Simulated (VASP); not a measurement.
# LaNi2P2 (I4/mmm) in VASP: notebook

Runs on LaNi2P2. Level: PBEsol. Tasks: single point.

All numbers are computed with VASP 6.6.1; they aren't measurements. Logs are shortened: lines on timing, memory, paths and dates and some standing lists are left out, and cuts for length are marked.

## 1. The cell of the first run

The structure is tetragonal, space group I4/mmm (No. 139). The conventional cell has a = 3.970 Å, b = 3.970 Å, c = 9.452 Å, α = 90.00°, β = 90.00°, γ = 90.00°. La (site symmetry 4/mmm) has 10 P at 3.06 to 3.50 Å and 8 Ni at 3.09 Å and 4 La at 3.97 Å within 4.0 Å. Ni (site symmetry -4m2) has 4 P at 2.29 Å and 4 Ni at 2.81 Å and 4 La at 3.09 Å within 3.1 Å. Within 3.1 Å of P (site symmetry 4mm) lie 4 Ni at 2.29 Å and 1 P at 2.46 Å and 4 La at 3.06 Å.

## 2. Single point, PBEsol

Input file INCAR:

```
PREC     = Accurate       # precision mode
ENCUT    = 520            # plane-wave cutoff, eV
EDIFF    = 1E-6           # SCF threshold, eV
ISMEAR   = 0              # smearing method
SIGMA    = 0.1            # smearing width, eV
LREAL    = False          # projectors in reciprocal space
LASPH    = True           # aspherical terms in the spheres
NELM     = 60             # most SCF steps
ALGO     = Normal         # electronic algorithm
ISIF     = 2              # what is computed and relaxed
LWAVE    = False          # write WAVECAR
LCHARG   = False          # write CHGCAR
GGA      = PS             # functional
NBANDS   = 28             # bands
```

Input file KPOINTS:

```
Automatic mesh
0
Gamma
  8 8 8
```

Input file POSCAR:

```
LaNi2P2
1.0
   -1.9849949592      1.9849949592      4.7258075410
    1.9849949592     -1.9849949592      4.7258075410
    1.9849949592      1.9849949592     -4.7258075410
La Ni P
1 2 2
Direct
    0.0000000000      0.0000000000      0.0000000000
    0.7500000000      0.2500000000      0.5000000000
    0.2500000000      0.7500000000      0.5000000000
    0.3698485801      0.3698485801      0.0000000000
    0.6301514199      0.6301514199      0.0000000000
```

Potentials or basis: VASP PAW PBE potentials, release 64 (La, Ni, P).

Command:

```
$ cat potpaw_PBE.64/La/POTCAR potpaw_PBE.64/Ni/POTCAR potpaw_PBE.64/P/POTCAR > POTCAR
$ mpirun -np 1 vasp_std > vasp.out
```

OUTCAR:

```text
PREC = Accurate
   ENCUT = 520
   EDIFF = 1E-6
   ISMEAR = 0
   LREAL = False
   LASPH = True
   NELM = 60
   ISIF = 2
   GGA = PS

 ion  position               nearest neighbor table
   1  0.000  0.000  0.000-   5 3.06   5 3.06   4 3.06   5 3.06   4 3.06   4 3.06   5 3.06   4 3.06
                             2 3.09   3 3.09   2 3.09   3 3.09   2 3.09   2 3.09   3 3.09   3 3.09
   2  0.750  0.250  0.500-   5 2.29   4 2.29   4 2.29   5 2.29   3 2.81   3 2.81   3 2.81   3 2.81
                             1 3.09   1 3.09   1 3.09   1 3.09
   3  0.250  0.750  0.500-   5 2.29   4 2.29   4 2.29   5 2.29   2 2.81   2 2.81   2 2.81   2 2.81
                             1 3.09   1 3.09   1 3.09   1 3.09
   4  0.370  0.370  0.000-   2 2.29   3 2.29   3 2.29   2 2.29   5 2.46   1 3.06   1 3.06   1 3.06
                             1 3.06
   5  0.630  0.630  0.000-   2 2.29   3 2.29   3 2.29   2 2.29   4 2.46   1 3.06   1 3.06   1 3.06
                             1 3.06

  LATTYP: Found a body centered tetragonal cell.
 ALAT       =     3.9699899184
 C/A-ratio  =     2.3807655123

  Lattice vectors:

 A1 = (  -1.9849949592,   1.9849949592,   4.7258075410)
 A2 = (   1.9849949592,  -1.9849949592,   4.7258075410)
 A3 = (   1.9849949592,   1.9849949592,  -4.7258075410)

Analysis of symmetry for initial positions (statically):
=====================================================================
 Subroutine PRICEL returns:
 Original cell was already a primitive cell.

 Routine SETGRP: Setting up the symmetry group for a
 body centered tetragonal supercell.

 Subroutine GETGRP returns: Found 16 space group operations
 (whereof 16 operations were pure point group operations)
 out of a pool of 16 trial point group operations.

The static configuration has the point symmetry D_4h.

Analysis of symmetry for dynamics (positions and initial velocities):
=====================================================================
 Subroutine PRICEL returns:
 Original cell was already a primitive cell.

 Routine SETGRP: Setting up the symmetry group for a
 body centered tetragonal supercell.

 Subroutine GETGRP returns: Found 16 space group operations
 (whereof 16 operations were pure point group operations)
 out of a pool of 16 trial point group operations.

The dynamic configuration has the point symmetry D_4h.

 Subroutine INISYM returns: Found 16 space group operations
 (whereof 16 operations are pure point group operations),
 and found     1 'primitive' translations

----------------------------------------------------------------------------------------

[... 103 lines left out ...]
   NFREE  =      0    steps in history (QN), initial steepest desc. (CG)
   ISIF   =      2    stress and relaxation
   ISYM   =      2    0-nonsym 1-usesym 2-fastsym
   POTIM  = 0.5000    time-step for ionic-motion
   TEBEG  =    0.0;   TEEND  =   0.0 temperature during run
   PSTRESS=    0.0 pullay stress
   NELECT =      41.0000    total number of electrons
   NUPDOWN=      -1.0000    fix difference up-down
   EMIN   =  10.00;   EMAX   =-10.00  energy-range for DOS
   EFERMI =   0.00;   METHOD = LEGACY
   ISMEAR =     0;   SIGMA  =   0.10  broadening in eV -4-tet -1-fermi 0-gaus
   EFERMI_NEDOS =   21; number of points for ismear=-14 and -15
   IALGO  =     38    algorithm
   IMIX   =      4    mixing-type and parameters
     AMIX     =   0.40;   BMIX     =  1.00
     AMIX_MAG =   1.60;   BMIX_MAG =  1.00
  volume/ion in A,a.u.               =      14.90       100.53
  Fermi-wavevector in a.u.,A,eV,Ry     =   1.341687  2.535421 24.492169  1.800124
  Thomas-Fermi vector in A             =   2.469901
   LORBIT       =      0    0 simple, 1 ext, 2 COOP (PROOUT), +10 PAW based schemes
   GGA     = PS    functional components
   LHFCALC =     F    Hartree Fock is set to
   AEXX    =    0.0000 exact exchange contribution
   IVDW    =     0    specifies the selected vdW correction
   LEPSILON=     F    determine dielectric tensor
   LRPA    =     F    only Hartree local field effects (RPA)
 non-spin polarized calculation
 Gauss-broadening in eV      SIGMA  =   0.10
  energy-cutoff  :      520.00
  volume of cell :       74.48
 maximum number of plane-waves:      2034
 NGX is ok and might be reduce to    42
   NGX = 21   NGY = 21   NGZ = 21

 number of electron      41.0000007 magnetization

 Free energy of the ion-electron system (eV)
  ---------------------------------------------------
  ext. energy  EPLUGINS =         0.00000000
  ---------------------------------------------------
  free energy    TOTEN  =       -34.56238525 eV

  energy without entropy =      -34.55157552  energy(sigma->0) =      -34.55698039

 E-fermi :  10.6978     XC(G=0): -12.0474

 val. band max:       10.6905985701   @ k =  -0.2500   0.3750   0.1250
 cond. band min:      10.7231152048   @ k =  -0.3750   0.5000   0.2500
 fundamental gap:      0.0325166348
 Fermi energy:        10.6977585187

 k-point     1 :       0.0000    0.0000    0.0000
  band No.  band energies     occupation
      1     -21.2819      2.00000
      2      -5.3510      2.00000
      3      -5.0220      2.00000
      4      -5.0220      2.00000
      5      -2.6036      2.00000
      6       0.8677      2.00000
[... 733 lines left out ...]
     27      13.6799      0.00000
     28      13.8152      0.00000

 [... further k-points ...]

------------------------ aborting loop because EDIFF is reached ----------------------------------------

  FORCE on cell =-STRESS in cart. coord.  units (eV):
  Direction    XX          YY          ZZ          XY          YZ          ZX
  --------------------------------------------------------------------------------------
  -------------------------------------------------------------------------------------
  Total        0.0482609      0.0482609      0.2847987      0.0000000      0.0000000      0.0000000
  in kB        1.0381289      1.0381289      6.1262373      0.0000000      0.0000000      0.0000000
  external PRESSURE =       2.7341651 kB  Pullay stress =       0.0000000 kB

 VOLUME and BASIS-vectors are now :
 -----------------------------------------------------------------------------
  energy-cutoff  :      520.00
  volume of cell :       74.48
      direct lattice vectors                 reciprocal lattice vectors
    -1.984994959  1.984994959  4.725807541     0.000000000  0.251889808  0.105802023
     1.984994959 -1.984994959  4.725807541     0.251889808  0.000000000  0.105802023
     1.984994959  1.984994959 -4.725807541     0.251889808  0.251889808  0.000000000

 POSITION                                       TOTAL-FORCE (eV/Angst)
 -----------------------------------------------------------------------------------
      0.00000      0.00000      0.00000         0.000000      0.000000     -0.000000
     -0.00000      1.98499      2.36290         0.000000      0.000000     -0.000000
      1.98499     -0.00000      2.36290         0.000000      0.000000     -0.000000
      0.00000      0.00000      3.49567        -0.000000     -0.000000     -0.014087
      0.00000      0.00000      5.95595        -0.000000     -0.000000      0.014087
 -----------------------------------------------------------------------------------
    total drift:                               -0.000000     -0.000000      0.000000

  FREE ENERGIE OF THE ION-ELECTRON SYSTEM (eV)
  ---------------------------------------------------
  free  energy   TOTEN  =       -34.5623852523 eV

  energy  without entropy=      -34.5515755239  energy(sigma->0) =      -34.55698039
```

It took 4.5 min on 1 thread of Intel Xeon Platinum 8488C (Sapphire Rapids), shared host; peak memory 0.35 GiB.

What came out:

* Free energy: -34.5624 eV
* Pressure: 0.3 GPa
* Largest force: 0.014 eV/Å
* Band gap on the k mesh: zero (an odd number of electrons rules out a gap without spin polarisation)

Forces in eV/Å, atoms in the order of the input:
```
La   0.000  0.000  0.000
Ni   0.000  0.000  0.000
Ni   0.000  0.000  0.000
P    0.000  0.000 -0.014
P    0.000  0.000  0.014
```

Stress tensor (GPa, compression positive):
```
0.10 0.00 0.00
0.00 0.10 0.00
0.00 0.00 0.61
```

Levels at points of the mesh, in eV from the Fermi level:
```tsv
k point	band 17	band 18	band 19	band 20	band 21	band 22	band 23	band 24	band 25	band 26
(0.00, 0.00, 0.00)	-1.78	-1.68	-1.21	-0.94	0.17	0.17	1.79	2.84	3.03	3.11
(0.50, 0.00, 0.00)	-2.14	-1.80	-0.91	0.11	0.51	0.66	2.10	2.35	2.36	2.89
(0.50, 0.50, 0.00)	-1.91	-1.89	-1.29	-0.78	-0.75	0.55	2.32	2.73	2.91	2.92
(0.50, 0.50, 0.50)	-1.30	-0.94	-0.63	0.04	0.96	1.86	1.86	2.09	2.29	2.29
```

Caveat: the PAW data sets were made with another functional, which shifts forces and pressure a little; spin-orbit coupling is left out, which moves the levels of the heavy elements. Spin polarisation is off, so any magnetic state and its effect on volume and gap are missing.

## 3. Single point, PBEsol

Input file INCAR:

```
SYSTEM = LaNi2P2
  PREC = Accurate
  ENCUT = 520
  EDIFF = 1E-7
  ISMEAR = 0
  SIGMA = 0.1
  LREAL = .FALSE.
  LASPH = .TRUE.
  NELM = 80
  ALGO = Normal
  ISIF = 2
  LWAVE = .FALSE.
  LCHARG = .TRUE.
  GGA = PS
  LELF = .TRUE.
  LVHAR = .TRUE.
  NBANDS = 28
```

Input file KPOINTS:

```
regular mesh
0
G
  12 12 12
  0 0 0
```

Input file POSCAR:

```
LaNi2P2
1.0
   -1.9804045753      1.9804045753      4.7548627502
    1.9804045753     -1.9804045753      4.7548627502
    1.9804045753      1.9804045753     -4.7548627502
La Ni P
1 2 2
Direct
    0.0000000000      0.0000000000      0.0000000000
    0.7500000000      0.2500000000      0.5000000000
    0.2500000000      0.7500000000      0.5000000000
    0.3691328614      0.3691328614      0.0000000000
    0.6308671386      0.6308671386      0.0000000000
```

Potentials or basis: VASP PAW PBE potentials, release 64 (La, Ni, P).

Command:

```
$ cat potpaw_PBE.64/La/POTCAR potpaw_PBE.64/Ni/POTCAR potpaw_PBE.64/P/POTCAR > POTCAR
$ mpirun -np 1 vasp_std > vasp.out
```

OUTCAR:

```text
SYSTEM = LaNi2P2
   PREC = Accurate
   ENCUT = 520
   EDIFF = 1E-7
   ISMEAR = 0
   LREAL = .FALSE.
   LASPH = .TRUE.
   NELM = 80
   ISIF = 2
   GGA = PS

 ion  position               nearest neighbor table
   1  0.000  0.000  0.000-   5 3.06   5 3.06   5 3.06   4 3.06   5 3.06   4 3.06   4 3.06   4 3.06
                             2 3.09   3 3.09   2 3.09   3 3.09   2 3.09   2 3.09   3 3.09   3 3.09
   2  0.750  0.250  0.500-   4 2.28   5 2.28   4 2.28   5 2.28   3 2.80   3 2.80   3 2.80   3 2.80
                             1 3.09   1 3.09   1 3.09   1 3.09
   3  0.250  0.750  0.500-   4 2.28   5 2.28   4 2.28   5 2.28   2 2.80   2 2.80   2 2.80   2 2.80
                             1 3.09   1 3.09   1 3.09   1 3.09
   4  0.369  0.369  0.000-   2 2.28   3 2.28   3 2.28   2 2.28   5 2.49   1 3.06   1 3.06   1 3.06
                             1 3.06
   5  0.631  0.631  0.000-   3 2.28   2 2.28   2 2.28   3 2.28   4 2.49   1 3.06   1 3.06   1 3.06
                             1 3.06

  LATTYP: Found a body centered tetragonal cell.
 ALAT       =     3.9608091506
 C/A-ratio  =     2.4009552439

  Lattice vectors:

 A1 = (  -1.9804045753,   1.9804045753,   4.7548627502)
 A2 = (   1.9804045753,  -1.9804045753,   4.7548627502)
 A3 = (   1.9804045753,   1.9804045753,  -4.7548627502)

Analysis of symmetry for initial positions (statically):
=====================================================================
 Subroutine PRICEL returns:
 Original cell was already a primitive cell.

 Routine SETGRP: Setting up the symmetry group for a
 body centered tetragonal supercell.

 Subroutine GETGRP returns: Found 16 space group operations
 (whereof 16 operations were pure point group operations)
 out of a pool of 16 trial point group operations.

The static configuration has the point symmetry D_4h.

Analysis of symmetry for dynamics (positions and initial velocities):
=====================================================================
 Subroutine PRICEL returns:
 Original cell was already a primitive cell.
[... 136 lines left out ...]
  Fermi-wavevector in a.u.,A,eV,Ry     =   1.341017  2.534154 24.467707  1.798326
  Thomas-Fermi vector in A             =   2.469284
   LORBIT       =      0    0 simple, 1 ext, 2 COOP (PROOUT), +10 PAW based schemes
   GGA     = PS    functional components
   LHFCALC =     F    Hartree Fock is set to
   AEXX    =    0.0000 exact exchange contribution
   IVDW    =     0    specifies the selected vdW correction
   LEPSILON=     F    determine dielectric tensor
   LRPA    =     F    only Hartree local field effects (RPA)
 non-spin polarized calculation
 Gauss-broadening in eV      SIGMA  =   0.10
  energy-cutoff  :      520.00
  volume of cell :       74.59
 maximum number of plane-waves:      2035
 NGX is ok and might be reduce to    42
   NGX = 21   NGY = 21   NGZ = 21

 number of electron      41.0000009 magnetization

 Free energy of the ion-electron system (eV)
  ---------------------------------------------------
  ext. energy  EPLUGINS =         0.00000000
  ---------------------------------------------------
  free energy    TOTEN  =       -34.56520540 eV

  energy without entropy =      -34.55686312  energy(sigma->0) =      -34.56103426

 E-fermi :  10.6463     XC(G=0): -12.0390

 val. band max:       10.6386840350   @ k =  -0.2500  -0.2500   0.0833
 cond. band min:      10.6481441595   @ k =  -0.3333  -0.3333   0.0833
 fundamental gap:      0.0094601245
 Fermi energy:        10.6463105055

 k-point     1 :       0.0000    0.0000    0.0000
  band No.  band energies     occupation
      1     -21.3097      2.00000
      2      -5.3829      2.00000
      3      -5.0418      2.00000
      4      -5.0418      2.00000
      5      -2.5959      2.00000
      6       0.8177      2.00000
[... 733 lines left out ...]
     27      13.6820      0.00000
     28      13.7461      0.00000

 [... further k-points ...]

------------------------ aborting loop because EDIFF is reached ----------------------------------------

  FORCE on cell =-STRESS in cart. coord.  units (eV):
  Direction    XX          YY          ZZ          XY          YZ          ZX
  --------------------------------------------------------------------------------------
  -------------------------------------------------------------------------------------
  Total        0.0671420      0.0671420     -0.0082599      0.0000000      0.0000000     -0.0000000
  in kB        1.4421118      1.4421118     -0.1774098      0.0000000      0.0000000     -0.0000000
  external PRESSURE =       0.9022712 kB  Pullay stress =       0.0000000 kB

 VOLUME and BASIS-vectors are now :
 -----------------------------------------------------------------------------
  energy-cutoff  :      520.00
  volume of cell :       74.59
      direct lattice vectors                 reciprocal lattice vectors
    -1.980404575  1.980404575  4.754862750     0.000000000  0.252473664  0.105155506
     1.980404575 -1.980404575  4.754862750     0.252473664  0.000000000  0.105155506
     1.980404575  1.980404575 -4.754862750     0.252473664  0.252473664  0.000000000

 POSITION                                       TOTAL-FORCE (eV/Angst)
 -----------------------------------------------------------------------------------
      0.00000      0.00000      0.00000        -0.000000     -0.000000      0.000000
     -0.00000      1.98040      2.37743        -0.000000     -0.000000      0.000000
      1.98040     -0.00000      2.37743        -0.000000     -0.000000      0.000000
      0.00000      0.00000      3.51035         0.000000      0.000000      0.030970
      0.00000      0.00000      5.99937         0.000000      0.000000     -0.030970
 -----------------------------------------------------------------------------------
    total drift:                               -0.000000     -0.000000      0.000000

  FREE ENERGIE OF THE ION-ELECTRON SYSTEM (eV)
  ---------------------------------------------------
  free  energy   TOTEN  =       -34.5652054021 eV

  energy  without entropy=      -34.5568631157  energy(sigma->0) =      -34.56103426
```

OSZICAR:

```text
N       E                     dE             d eps       ncg     rms          rms(c)
DAV:   1     0.301042652224E+03    0.30104E+03   -0.16190E+04  9624   0.211E+03
[... 15 lines left out ...]
DAV:  17    -0.345652005457E+02   -0.31232E-05   -0.10628E-05 16656   0.278E-02    0.179E-02
DAV:  18    -0.345652067820E+02   -0.62362E-05   -0.30928E-05 15584   0.404E-02    0.277E-02
DAV:  19    -0.345652061884E+02    0.59361E-06   -0.39752E-06 17448   0.146E-02    0.219E-02
DAV:  20    -0.345652058883E+02    0.30007E-06   -0.15046E-06 15656   0.792E-03    0.171E-02
DAV:  21    -0.345652055774E+02    0.31093E-06   -0.20582E-06 16960   0.910E-03    0.104E-02
DAV:  22    -0.345652053415E+02    0.23581E-06   -0.19358E-06 16840   0.111E-02    0.174E-03
DAV:  23    -0.345652054021E+02   -0.60551E-07   -0.27321E-07 12740   0.386E-03
   1 F= -.34565205E+02 E0= -.34561034E+02  d E =-.834229E-02
```

stdout:

```text
POSCAR found type information on POSCAR LaNiP
 POSCAR found :  3 types and       5 ions
 scaLAPACK will be used
 -----------------------------------------------------------------------------
|                                                                             |
|                                                                             |
|     You enforced a specific xc type in the INCAR file but a different       |
|     I HOPE YOU KNOW WHAT YOU ARE DOING!                                     |
|                                                                             |
 -----------------------------------------------------------------------------

 LDA part: xc-table for (Slater+PW92), standard interpolation
 POSCAR, INCAR and KPOINTS ok, starting setup
 FFT: planning ... GRIDC
 FFT: planning ... GRID_SOFT
 FFT: planning ... GRID
 WAVECAR not read
 entering main loop
```

Run time: 17 min. Hardware: 1 thread of Intel Xeon Platinum 8488C (Sapphire Rapids), shared host; peak memory 0.52 GiB.

What came out:

- Free energy: -34.5652 eV
- Pressure: 0.1 GPa
- Largest force: 0.031 eV/Å
- Band gap on the k mesh: zero (an odd number of electrons rules out a gap without spin polarisation)

Forces on the atoms (eV/Å):
```
La   0.000  0.000  0.000
Ni   0.000  0.000  0.000
Ni   0.000  0.000  0.000
P    0.000  0.000  0.031
P    0.000  0.000 -0.031
```

Caveat: the PAW data sets were made with another functional, which shifts forces and pressure a little; spin-orbit coupling is left out, which moves the levels of the heavy elements.
